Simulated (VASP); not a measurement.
# YMg5 (P-62m) in VASP: further runs, part 2 of 2

VASP 6.6.1. Earlier steps stand in the parts before.

### 4 Single point, r2SCAN (25.21 Å³/atom)

This run uses another cell than the first one, of 25.21 Å³/atom.

Contents of POSCAR:

```
YMg5
1.0
    5.8327054595      0.0000000000      0.0000000000
   -2.9163527298      5.0512711007      0.0000000000
    0.0000000000      0.0000000000      5.1342207491
Y Mg
1 5
Direct
    0.0000000000      0.0000000000      0.5000000000
    0.0000000000      0.6169805523      0.0000000000
    0.6169805523      0.0000000000      0.0000000000
    0.3830194477      0.3830194477      0.0000000000
    0.6666666667      0.3333333333      0.5000000000
    0.3333333333      0.6666666667      0.5000000000
```

Contents of INCAR.step1:

```
SYSTEM = YMg5
ALGO     = Normal         ! electronic algorithm
EDIFF    = 1E-4           ! SCF threshold, eV
ENCUT    = 520            ! plane-wave cutoff, eV
GGA      = PE             ! functional
ISMEAR   = 0              ! smearing method
LASPH    = .TRUE.         ! aspherical terms in the spheres
LCHARG   = .FALSE.        ! write CHGCAR
LREAL    = .FALSE.        ! projectors in reciprocal space
LWAVE    = .TRUE.         ! write WAVECAR
NBANDS   = 20             ! bands
NELM     = 100            ! most SCF steps
PREC     = Accurate       ! precision mode
SIGMA    = 0.1            ! smearing width, eV
```

Contents of INCAR.step2:

```
SYSTEM = YMg5
ALGO     = Normal         ! electronic algorithm
EDIFF    = 1E-6           ! SCF threshold, eV
ENCUT    = 520            ! plane-wave cutoff, eV
ISIF     = 2              ! what is computed and relaxed
ISMEAR   = 0              ! smearing method
ISTART   = 1            
LASPH    = .TRUE.         ! aspherical terms in the spheres
LCHARG   = .TRUE.         ! write CHGCAR
LELF     = .TRUE.         ! ELF
LMIXTAU  = .TRUE.       
LREAL    = .FALSE.        ! projectors in reciprocal space
LVHAR    = .TRUE.       
LWAVE    = .FALSE.        ! write WAVECAR
METAGGA  = R2SCAN         ! meta-GGA
NBANDS   = 20             ! bands
NELM     = 100            ! most SCF steps
PREC     = Accurate       ! precision mode
SIGMA    = 0.1            ! smearing width, eV
```

Contents of KPOINTS:

```
k-points
0
G
  9 9 8
  0 0 0
```

Potentials or basis: VASP PAW PBE potentials, release 64 (Y_sv, Mg).

Launch:

```
cat potpaw_PBE.64/Y_sv/POTCAR potpaw_PBE.64/Mg/POTCAR > POTCAR
cp INCAR.step1 INCAR
mpirun -np 1 vasp_std > vasp.out
cp INCAR.step2 INCAR
mpirun -np 1 vasp_std > vasp.out
```

OUTCAR:

```text
SYSTEM = YMg5
   EDIFF = 1E-6
   ENCUT = 520
   ISIF = 2
   ISMEAR = 0
   ISTART = 1
   LASPH = .TRUE.
   LREAL = .FALSE.
   METAGGA = R2SCAN
   NELM = 100
   PREC = Accurate

 ion  position               nearest neighbor table
   1  0.000  0.000  0.500-   5 3.37   6 3.37   5 3.37   6 3.37   5 3.37   6 3.37   4 3.40   4 3.40
                             3 3.40   3 3.40   2 3.40   2 3.40
   2  0.000  0.617  0.000-   6 3.14   6 3.14   5 3.14   5 3.14   3 3.15   3 3.15   4 3.15   4 3.15
                             1 3.40   1 3.40
   3  0.617  0.000  0.000-   5 3.14   5 3.14   6 3.14   6 3.14   2 3.15   2 3.15   4 3.15   4 3.15
                             1 3.40   1 3.40
   4  0.383  0.383  0.000-   5 3.14   5 3.14   6 3.14   6 3.14   2 3.15   3 3.15   2 3.15   3 3.15
                             1 3.40   1 3.40
   5  0.667  0.333  0.500-   3 3.14   3 3.14   2 3.14   2 3.14   4 3.14   4 3.14   6 3.37   6 3.37
                             1 3.37   1 3.37   1 3.37   6 3.37
   6  0.333  0.667  0.500-   2 3.14   2 3.14   3 3.14   3 3.14   4 3.14   4 3.14   5 3.37   5 3.37
                             1 3.37   1 3.37   1 3.37   5 3.37

  LATTYP: Found a hexagonal cell.
 ALAT       =     5.8327054595
 C/A-ratio  =     0.8802468742

  Lattice vectors:

 A1 = (   5.8327054595,   0.0000000000,   0.0000000000)
 A2 = (  -2.9163527298,   5.0512711007,   0.0000000000)
 A3 = (   0.0000000000,   0.0000000000,   5.1342207491)

Analysis of symmetry for initial positions (statically):
=====================================================================
 Subroutine PRICEL returns:
 Original cell was already a primitive cell.

 Routine SETGRP: Setting up the symmetry group for a
 hexagonal supercell.

 Subroutine GETGRP returns: Found 12 space group operations
 (whereof 12 operations were pure point group operations)
 out of a pool of 24 trial point group operations.

The static configuration has the point symmetry D_3h.

Analysis of symmetry for dynamics (positions and initial velocities):
=====================================================================
 Subroutine PRICEL returns:
 Original cell was already a primitive cell.

[... 136 lines left out ...]
  volume/ion in A,a.u.               =      25.21       170.13
  Fermi-wavevector in a.u.,A,eV,Ry     =   0.847682  1.601886  9.776662  0.718564
  Thomas-Fermi vector in A             =   1.963226
   LORBIT       =      0    0 simple, 1 ext, 2 COOP (PROOUT), +10 PAW based schemes
   METAGGA = R2SCAN    functional components
   LHFCALC =     F    Hartree Fock is set to
   AEXX    =    0.0000 exact exchange contribution
   IVDW    =     0    specifies the selected vdW correction
   LEPSILON=     F    determine dielectric tensor
   LRPA    =     F    only Hartree local field effects (RPA)
 non-spin polarized calculation
 Gauss-broadening in eV      SIGMA  =   0.10
  energy-cutoff  :      520.00
  volume of cell :      151.27
 maximum number of plane-waves:      4099
 NGX is ok and might be reduce to    48
   NGX = 21   NGY = 21   NGZ = 19

 number of electron      21.0000001 magnetization

 Free energy of the ion-electron system (eV)
  ---------------------------------------------------
  ext. energy  EPLUGINS =         0.00000000
  ---------------------------------------------------
  free energy    TOTEN  =       -41.16397392 eV

  energy without entropy =      -41.15342552  energy(sigma->0) =      -41.15869972

 E-fermi :   2.5569     XC(G=0):  -9.1753

 val. band max:        2.5503364575   @ k =   0.2222   0.2222   0.0000
 cond. band min:       2.5621412578   @ k =   0.3333   0.0000   0.2500
 fundamental gap:      0.0118048003
 Fermi energy:         2.5568652046

 k-point     1 :       0.0000    0.0000    0.0000
  band No.  band energies     occupation
      1     -42.3225      2.00000
      2     -21.6477      2.00000
      3     -21.6477      2.00000
      4     -21.6105      2.00000
      5      -4.2509      2.00000
      6       0.8890      2.00000
[... 541 lines left out ...]
     19       6.4677      0.00000
     20       6.4677      0.00000

 [... further k-points ...]
[... 5 lines left out ...]
  --------------------------------------------------------------------------------------
  -------------------------------------------------------------------------------------
  Total       -1.1935016     -1.1935016     -1.3516235      0.0000000      0.0000000     -0.0000000
  in kB      -12.6412005    -12.6412005    -14.3159787      0.0000000      0.0000000     -0.0000000
  external PRESSURE =     -13.1994599 kB  Pullay stress =       0.0000000 kB

 VOLUME and BASIS-vectors are now :
 -----------------------------------------------------------------------------
  energy-cutoff  :      520.00
  volume of cell :      151.27
      direct lattice vectors                 reciprocal lattice vectors
     5.832705459  0.000000000  0.000000000     0.171447025  0.098984986  0.000000000
    -2.916352730  5.051271101  0.000000000     0.000000000  0.197969972  0.000000000
     0.000000000  0.000000000  5.134220749     0.000000000  0.000000000  0.194771524

 POSITION                                       TOTAL-FORCE (eV/Angst)
 -----------------------------------------------------------------------------------
      0.00000      0.00000      2.56711        -0.000000      0.000000     -0.000000
     -1.79933      3.11654      0.00000         0.006689     -0.011585     -0.000000
      3.59867      0.00000      0.00000        -0.013377      0.000000      0.000000
      1.11702      1.93474      0.00000         0.006689      0.011585     -0.000000
      2.91635      1.68376      2.56711        -0.000000      0.000000     -0.000000
     -0.00000      3.36751      2.56711        -0.000000      0.000000     -0.000000
 -----------------------------------------------------------------------------------
    total drift:                               -0.000000     -0.000001     -0.000000

  FREE ENERGIE OF THE ION-ELECTRON SYSTEM (eV)
  ---------------------------------------------------
  free  energy   TOTEN  =       -41.1639739156 eV

  energy  without entropy=      -41.1534255159  energy(sigma->0) =      -41.15869972
```

Run time: 5.5 min. Hardware: 1 thread of Intel Xeon 6975P-C (Granite Rapids), shared host; peak memory 0.46 GiB.

Results:

| Property | Result |
| --- | --- |
| Free energy | -41.1640 eV |
| Pressure | -1.3 GPa |
| Largest force | 0.013 eV/Å |
| Band gap on the k mesh | zero (an odd number of electrons rules out a gap without spin polarisation) |

Forces in eV/Å, atoms in the order of the input:
```
Y    0.000  0.000  0.000
Mg   0.007 -0.012  0.000
Mg  -0.013  0.000  0.000
Mg   0.007  0.012  0.000
Mg   0.000  0.000  0.000
Mg   0.000  0.000  0.000
```

Stress tensor (GPa, compression positive):
```
-1.26  0.00  0.00
 0.00 -1.26  0.00
 0.00  0.00 -1.43
```

Levels at points of the mesh, in eV from the Fermi level:
```csv
k point,band 7,band 8,band 9,band 10,band 11,band 12,band 13,band 14
"(0.00, 0.00, 0.00)",-1.67,-1.40,-1.30,-1.13,-0.14,-0.14,0.50,1.20
"(0.00, 0.00, 0.50)",-1.00,-1.00,-0.47,-0.43,-0.43,0.96,0.96,1.06
```

Caveat: the PAW data sets were made with another functional, which shifts forces and pressure a little.

### 5 Single point, r2SCAN (25.95 Å³/atom)

This run uses another cell than the first one, of 25.95 Å³/atom.

Contents of POSCAR:

```
YMg5
1.0
    5.9027316643      0.0000000000      0.0000000000
   -2.9513658322      5.1119155730      0.0000000000
    0.0000000000      0.0000000000      5.1591385163
Y Mg
1 5
Direct
    0.0000000000      0.0000000000      0.5000000000
    0.0000000000      0.6129512134      0.0000000000
    0.6129512134      0.0000000000      0.0000000000
    0.3870487866      0.3870487866      0.0000000000
    0.6666666667      0.3333333333      0.5000000000
    0.3333333333      0.6666666667      0.5000000000
```

Contents of INCAR.step1:

```
SYSTEM = YMg5
  PREC = Accurate
  ENCUT = 520
  ISMEAR = 0
  SIGMA = 0.1
  LREAL = .FALSE.
  LASPH = .TRUE.
  NELM = 100
  NBANDS = 20
  GGA = PE
  ALGO = Normal
  EDIFF = 1E-4
  LWAVE = .TRUE.
  LCHARG = .FALSE.
```

Contents of INCAR.step2:

```
SYSTEM = YMg5
  PREC = Accurate
  ENCUT = 520
  EDIFF = 1E-6
  ISMEAR = 0
  SIGMA = 0.1
  LREAL = .FALSE.
  LASPH = .TRUE.
  NELM = 100
  ALGO = Normal
  ISIF = 2
  LWAVE = .FALSE.
  LCHARG = .TRUE.
  METAGGA = R2SCAN
  LMIXTAU = .TRUE.
  LELF = .TRUE.
  LVHAR = .TRUE.
  NBANDS = 20
  ISTART = 1
```

Contents of KPOINTS:

```
regular mesh
0
G
  9 9 8
  0 0 0
```

Launch:

```
cat potpaw_PBE.64/Y_sv/POTCAR potpaw_PBE.64/Mg/POTCAR > POTCAR
cp INCAR.step1 INCAR
mpirun -np 1 vasp_std > vasp.out
cp INCAR.step2 INCAR
mpirun -np 1 vasp_std > vasp.out
```

Wall time 5.8 min (1 thread of Intel Xeon 6975P-C (Granite Rapids), shared host); peak memory 0.47 GiB.

It converged, with:

```yaml
Free_energy: -41.1153 eV
Pressure: -2.3 GPa
Largest_force: 0.009 eV/Å
Band_gap_on_the_k_mesh: zero (an odd number of electrons rules out a gap without spin polarisation)
```

Forces on the atoms (eV/Å):
```
Y    0.000  0.000  0.000
Mg   0.005 -0.008  0.000
Mg  -0.009  0.000  0.000
Mg   0.005  0.008  0.000
Mg   0.000  0.000  0.000
Mg   0.000  0.000  0.000
```

Levels at points of the mesh, in eV from the Fermi level:
```
           k point  band 8  band 9  band 10  band 11  band 12  band 13
(0.00, 0.00, 0.00)   -1.35   -1.32    -1.08    -0.18    -0.18     0.49
(0.00, 0.00, 0.50)   -0.97   -0.51    -0.41    -0.41     0.91     0.91
```

Caveat: the PAW data sets were made with another functional, which shifts forces and pressure a little.

### 6 The runs side by side

| cell | gap on the mesh (eV) | pressure (GPa) | largest force (eV/Å) |
| --- | --- | --- | --- |
| a = 5.646, b = 5.646, c = 5.000 Å, angles 90.0, 90.0, 120.0°, 6 atoms, atomic positions A | none | 2.5 | 0.01 |
| a = 5.717, b = 5.717, c = 5.033 Å, angles 90.0, 90.0, 120.0°, 6 atoms, atomic positions B | none | 1.1 | - |
| a = 5.833, b = 5.833, c = 5.134 Å, angles 90.0, 90.0, 120.0°, 6 atoms, atomic positions B | none | -1.3 | 0.01 |
| a = 5.903, b = 5.903, c = 5.159 Å, angles 90.0, 90.0, 120.0°, 6 atoms, atomic positions C | none | -2.3 | 0.01 |

Alike in all rows: task single point; level r2SCAN; potentials or basis VASP PAW PBE potentials, release 64 (Y_sv, Mg); no spin polarisation; k mesh 9 × 9 × 8; cutoff (eV) 520; smearing gaussian 0.1 eV.

Caveats: the PAW data sets were made with another functional, which shifts forces and pressure a little.

Total energies depend on the potentials used, so only differences within one code and one set of settings carry meaning.

The gap in the log of VASP goes by the Fermi energy; the results here count the filled bands.